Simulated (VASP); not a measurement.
# Nb32H (a cell with a defect) in VASP: single point with PBE+D3(BJ)

Aim: the single point of Nb32H (a cell with a defect) with PBE+D3(BJ).

All numbers are computed with VASP 6.6.1; they aren't measurements. Logs are shortened: lines on timing, memory, paths and dates and some standing lists are left out, and cuts for length are marked.

## 1. The cell of the first run

The cell holds a defect, 33 atoms: a = 9.233 Å, b = 9.233 Å, c = 9.233 Å, α = 60.00°, β = 60.00°, γ = 60.00°.

## 2. Single point, PBE+D3(BJ)

INCAR

```
SYSTEM = Nb32H
PREC = Accurate
ENCUT = 520
EDIFF = 1E-7
ISMEAR = 1
SIGMA = 0.1
LREAL = Auto
LASPH = .TRUE.
NELM = 60
ALGO = Normal
ISIF = 2
LWAVE = .FALSE.
LCHARG = .FALSE.
GGA = PE
IVDW = 12
NBANDS = 230
KPAR = 4
```

KPOINTS

```
regular mesh
0
G
  4 4 4
  0 0 0
```

POSCAR

```
Nb32H
1.0
    0.0000000000      6.5287317700      6.5287317700
    6.5287317700      0.0000000000      6.5287317700
    6.5287317700      6.5287317700      0.0000000000
Nb H
32 1
Direct
    0.0024576749     -0.0009322638      0.0009308852
    0.1243884002      0.1236364930      0.1278157121
    0.2529517306      0.2475405725      0.2470057060
    0.3869191734      0.3668757707      0.3595150762
   -0.0033887899      0.0057125183      0.5012942200
    0.1266025362      0.1254801130      0.6246418361
    0.2501118223      0.2440060422      0.7559993539
    0.3736256268      0.3753644025      0.8745138721
   -0.0028264295      0.5019461843      0.0039356801
    0.1250766655      0.6239024888      0.1270712336
    0.2501151920      0.7498549753      0.2501436814
    0.3751557096      0.8729275763      0.3760889690
    0.0035156139      0.4990669880      0.5009312092
    0.1132956639      0.6405081641      0.6331295488
    0.2472797255      0.7529955546      0.7524545613
    0.3758443579      0.8721822554      0.8763581047
    0.4977727857     -0.0009323403      0.0009309618
    0.6291636178      0.1206833927      0.1212184124
    0.7527311081      0.2475404959      0.2470057826
    0.8740414986      0.3754589078      0.3766873241
    0.5030598002     -0.0039391264      0.4980485666
    0.6235045555      0.1254801130      0.6246418361
    0.7501144437      0.2513488159      0.7486513725
    0.8767251745      0.3753644025      0.8745138721
    0.5036189441      0.4987088021     -0.0057176495
    0.6241787293      0.6239024122      0.1270713102
    0.7501178900      0.7460650355      0.2539282603
    0.8760568976      0.8729276528      0.3760888924
    0.4967151530      0.4990670646      0.5009312858
    0.6261955835      0.6233069673      0.6245309416
    0.7474993110      0.7529956312      0.7524544847
    0.8710674141      0.8787781000      0.8793161830
    0.2500925229      0.4513230293      0.5487211186
```

Potentials or basis: VASP PAW PBE potentials, release 64 (Nb_sv, H).

Command:

```
$ cat potpaw_PBE.64/Nb_sv/POTCAR potpaw_PBE.64/H/POTCAR > POTCAR
$ mpirun -np 4 vasp_std > vasp.out
```

OUTCAR:

```text
SYSTEM = Nb32H
   PREC = Accurate
   ENCUT = 520
   EDIFF = 1E-7
   ISMEAR = 1
   LREAL = Auto
   LASPH = .TRUE.
   NELM = 60
   ISIF = 2
   GGA = PE
   IVDW = 12
 IVDW          = 12

 ion  position               nearest neighbor table
   1  0.002  0.999  0.001-  18 2.81  32 2.81   2 2.81  16 2.81  28 2.83  10 2.83   6 2.84  24 2.84

   2  0.124  0.124  0.128-  19 2.80   3 2.80   7 2.80   1 2.81  17 2.81   5 2.82  11 2.82   9 2.85

   3  0.253  0.248  0.247-   4 2.76   2 2.80   8 2.81  12 2.82  18 2.84  10 2.84   6 2.85  20 2.86
[... 55 lines left out ...]
  31  0.747  0.753  0.752-  14 2.76  16 2.80  22 2.81  26 2.82  32 2.84  28 2.84  24 2.85  30 2.86

  32  0.871  0.879  0.879-  23 2.81   1 2.81  17 2.81  27 2.82  31 2.84  15 2.84   9 2.84   5 2.85

  33  0.250  0.451  0.549-  14 1.85   4 1.85   7 1.91

  LATTYP: Found a face centered cubic cell.
 ALAT       =    13.0574635400

  Lattice vectors:

 A1 = (   0.0000000000,   6.5287317700,   6.5287317700)
 A2 = (   6.5287317700,   0.0000000000,   6.5287317700)
 A3 = (   6.5287317700,   6.5287317700,   0.0000000000)

Analysis of symmetry for initial positions (statically):
=====================================================================
 Subroutine PRICEL returns:
 Original cell was already a primitive cell.

 Routine SETGRP: Setting up the symmetry group for a
 face centered cubic supercell.

 Subroutine GETGRP returns: Found  2 space group operations
 (whereof  1 operations were pure point group operations)
 out of a pool of 48 trial point group operations.

The static configuration has the point symmetry C_1 .
 The point group associated with its full space group is C_1h.

Analysis of symmetry for dynamics (positions and initial velocities):
=====================================================================
 Subroutine PRICEL returns:
 Original cell was already a primitive cell.

 Routine SETGRP: Setting up the symmetry group for a
 face centered cubic supercell.

 Subroutine GETGRP returns: Found  2 space group operations
 (whereof  1 operations were pure point group operations)
 out of a pool of 48 trial point group operations.

The dynamic configuration has the point symmetry C_1 .
 The point group associated with its full space group is C_1h.
[... 161 lines left out ...]
   LREAL  =      T    real-space projection
   EDIFFG = 0.1E-05   stopping-criterion for IOM
   NSW    =      0    number of steps for IOM
   IBRION =     -1    ionic relax: 0-MD 1-quasi-New 2-CG
   NFREE  =      0    steps in history (QN), initial steepest desc. (CG)
   ISIF   =      2    stress and relaxation
   ISYM   =      2    0-nonsym 1-usesym 2-fastsym
   POTIM  = 0.5000    time-step for ionic-motion
   TEBEG  =    0.0;   TEEND  =   0.0 temperature during run
   PSTRESS=    0.0 pullay stress
   NELECT =     417.0000    total number of electrons
   NUPDOWN=      -1.0000    fix difference up-down
   EMIN   =  10.00;   EMAX   =-10.00  energy-range for DOS
   EFERMI =   0.00;   METHOD = LEGACY
   ISMEAR =     1;   SIGMA  =   0.10  broadening in eV -4-tet -1-fermi 0-gaus
   EFERMI_NEDOS =   21; number of points for ismear=-14 and -15
   IALGO  =     38    algorithm
   IMIX   =      4    mixing-type and parameters
     AMIX     =   0.40;   BMIX     =  1.00
     AMIX_MAG =   1.60;   BMIX_MAG =  1.00
  volume/ion in A,a.u.               =      16.87       113.81
  Fermi-wavevector in a.u.,A,eV,Ry     =   1.486899  2.809831 30.080679  2.210868
  Thomas-Fermi vector in A             =   2.600127
   LORBIT       =      0    0 simple, 1 ext, 2 COOP (PROOUT), +10 PAW based schemes
   GGA     = PE    functional components
   LHFCALC =     F    Hartree Fock is set to
   AEXX    =    0.0000 exact exchange contribution
   IVDW    =    12    specifies the selected vdW correction
   LEPSILON=     F    determine dielectric tensor
   LRPA    =     F    only Hartree local field effects (RPA)
 non-spin polarized calculation
 Methfessel and Paxton  Order N= 1 SIGMA  =   0.10
  energy-cutoff  :      520.00
  volume of cell :      556.57
 maximum number of plane-waves:     15065
 NGX is ok and might be reduce to    70
   NGX = 35   NGY = 35   NGZ = 35

 number of electron     417.0000007 magnetization

 Free energy of the ion-electron system (eV)
  ---------------------------------------------------
  ext. energy  EPLUGINS =         0.00000000
  ---------------------------------------------------
  free energy    TOTEN  =      -329.79057032 eV

  energy without entropy =     -329.78496716  energy(sigma->0) =     -329.78870260

 E-fermi :  11.7116     XC(G=0): -12.6988

 val. band max:       11.7110158421   @ k =   0.0000   0.5000   0.2500
 cond. band min:      11.7123736101   @ k =   0.5000   0.2500   0.0000
 fundamental gap:      0.0013577680
 Fermi energy:        11.7115804164

 k-point     1 :       0.0000    0.0000    0.0000
  band No.  band energies     occupation
      1     -42.6278      2.00000
      2     -42.4728      2.00000
      3     -42.4683      2.00000
      4     -42.4595      2.00000
      5     -42.4550      2.00000
      6     -42.4451      2.00000
[... 5341 lines left out ...]
    219      11.9496     -0.00388
    220      11.9554     -0.00305
 [bands above 220 left out]

------------------------ aborting loop because EDIFF is reached ----------------------------------------

 Edisp (eV)  -24.64102

 E8    (eV) :   -11.9393

  FORCE on cell =-STRESS in cart. coord.  units (eV):
  Direction    XX          YY          ZZ          XY          YZ          ZX
  --------------------------------------------------------------------------------------
  -------------------------------------------------------------------------------------
  Total       5.18684     2.76636     2.76636    -0.00064    -0.74449     0.00064
  in kB      14.93127     7.96346     7.96346    -0.00184    -2.14315     0.00184
  external pressure =       10.29 kB  Pullay stress =        0.00 kB

 VOLUME and BASIS-vectors are now :
 -----------------------------------------------------------------------------
  energy-cutoff  :      520.00
  volume of cell :      556.57
      direct lattice vectors                 reciprocal lattice vectors
     0.000000000  6.528731770  6.528731770    -0.076584552  0.076584552  0.076584552
     6.528731770  0.000000000  6.528731770     0.076584552 -0.076584552  0.076584552
     6.528731770  6.528731770  0.000000000     0.076584552  0.076584552 -0.076584552

 POSITION                                       TOTAL-FORCE (eV/Angst)
 -----------------------------------------------------------------------------------
      6.52872      0.02212      6.53869        -0.000048     -0.001633     -0.006174
      1.64166      1.64657      1.61929         0.004057      0.004940     -0.004940
      3.22876      3.26409      3.26758        -0.005018     -0.003993      0.001245
      4.74241      4.87327      4.92132         0.020137      0.001484     -0.001484
      3.31011      9.77942      6.54390         0.002661     -0.001709      0.001709
      4.89735      4.90467      1.64578        -0.000756      0.000647      0.002161
      6.52877      6.56863      3.22596        -0.000139     -0.013645      0.013645
      8.16012      8.14877      4.88995         0.000830     -0.001818     -0.000740
      3.30277      6.53597      9.78735         0.000955      0.002731     -0.002731
      4.90291      1.64621      4.88988        -0.000854      0.000500     -0.000591
      6.52872      3.26606      6.52854        -0.000109     -0.004899      0.004899
      8.15449      4.90468      8.14840         0.001017      0.000829     -0.000518
      6.52872      3.29340      3.28123         0.000018     -0.000161      0.002280
      8.31524      4.87321      4.92138        -0.019071      0.001309     -0.001309
      9.82868      6.52700      6.53053         0.005214     -0.000911      0.004268
     11.415
```

OSZICAR:

```text
N       E                     dE             d eps       ncg     rms          rms(c)
DAV:   1     0.649489773676E+04    0.64949E+04   -0.22920E+05 11040   0.194E+03
DAV:   2     0.319051481078E+03   -0.61758E+04   -0.60836E+04 12082   0.862E+02
DAV:   3    -0.267029475441E+03   -0.58608E+03   -0.56759E+03 17304   0.179E+02
DAV:   4    -0.335701378815E+03   -0.68672E+02   -0.64992E+02 18264   0.555E+01
[... 12 lines left out ...]
DAV:  17    -0.329790574450E+03    0.33610E-05   -0.13353E-05 17216   0.147E-02    0.818E-03
DAV:  18    -0.329790572151E+03    0.22986E-05   -0.32235E-06 18640   0.565E-03    0.362E-03
DAV:  19    -0.329790570834E+03    0.13168E-05   -0.81550E-07 12192   0.350E-03    0.148E-03
DAV:  20    -0.329790570398E+03    0.43583E-06   -0.14212E-07  7168   0.209E-03    0.873E-04
DAV:  21    -0.329790570317E+03    0.81513E-07   -0.78281E-08  6880   0.124E-03
   1 F= -.35443159E+03 E0= -.35442972E+03  d E =-.560315E-02
```

Wall time 54 min (4 MPI ranks of Intel Xeon Platinum 8488C (Sapphire Rapids), shared host); peak memory 2 GiB.

What came out:

```
Free energy                : -354.4316 eV
Pressure                   : 1.0 GPa
Largest force              : 0.021 eV/Å
Dispersion energy per atom : -0.747 eV
```

Forces on the atoms (eV/Å):
```
Nb   0.000 -0.002 -0.006
Nb   0.004  0.005 -0.005
Nb  -0.005 -0.004  0.001
Nb   0.020  0.001 -0.001
Nb   0.003 -0.002  0.002
Nb  -0.001  0.001  0.002
Nb   0.000 -0.014  0.014
Nb   0.001 -0.002 -0.001
Nb   0.001  0.003 -0.003
Nb  -0.001  0.001 -0.001
Nb   0.000 -0.005  0.005
Nb   0.001  0.001 -0.001
Nb   0.000  0.000  0.002
Nb  -0.019  0.001 -0.001
Nb   0.005 -0.001  0.004
Nb  -0.004  0.005 -0.005
Nb   0.000  0.006  0.002
Nb   0.007 -0.002  0.002
Nb  -0.005 -0.001  0.004
Nb  -0.007  0.001 -0.001
Nb  -0.001  0.003 -0.003
Nb  -0.001 -0.002 -0.001
Nb   0.000  0.002 -0.002
Nb   0.001  0.001  0.002
Nb  -0.002 -0.001  0.001
Nb  -0.001  0.001 -0.001
Nb   0.000 -0.003  0.003
Nb   0.001  0.001 -0.001
Nb   0.000 -0.002  0.000
Nb   0.007  0.001 -0.001
Nb   0.005 -0.004  0.001
Nb  -0.007 -0.002  0.002
H   -0.003  0.015 -0.015
```

Levels at points of the mesh, in eV from the Fermi level:
```
           k point  band 205  band 206  band 207  band 208  band 209  band 210  band 211  band 212
(0.00, 0.00, 0.00)     -1.10     -1.09     -1.08     -1.08     -1.07      0.32      0.34      0.36
(0.50, 0.00, 0.00)      0.00      0.12      0.16      0.17      0.22      0.22      0.24      0.25
(0.00, 0.50, 0.00)      0.00      0.17      0.19      0.20      0.20      0.22      0.23      0.23
(0.00, 0.00, 0.50)      0.00      0.17      0.19      0.20      0.20      0.22      0.23      0.23
(0.50, 0.50, 0.00)     -0.21     -0.20     -0.19     -0.13     -0.08     -0.06      0.26      0.30
(0.00, 0.50, 0.50)     -0.20     -0.19     -0.18     -0.16     -0.13     -0.11      0.28      0.28
```
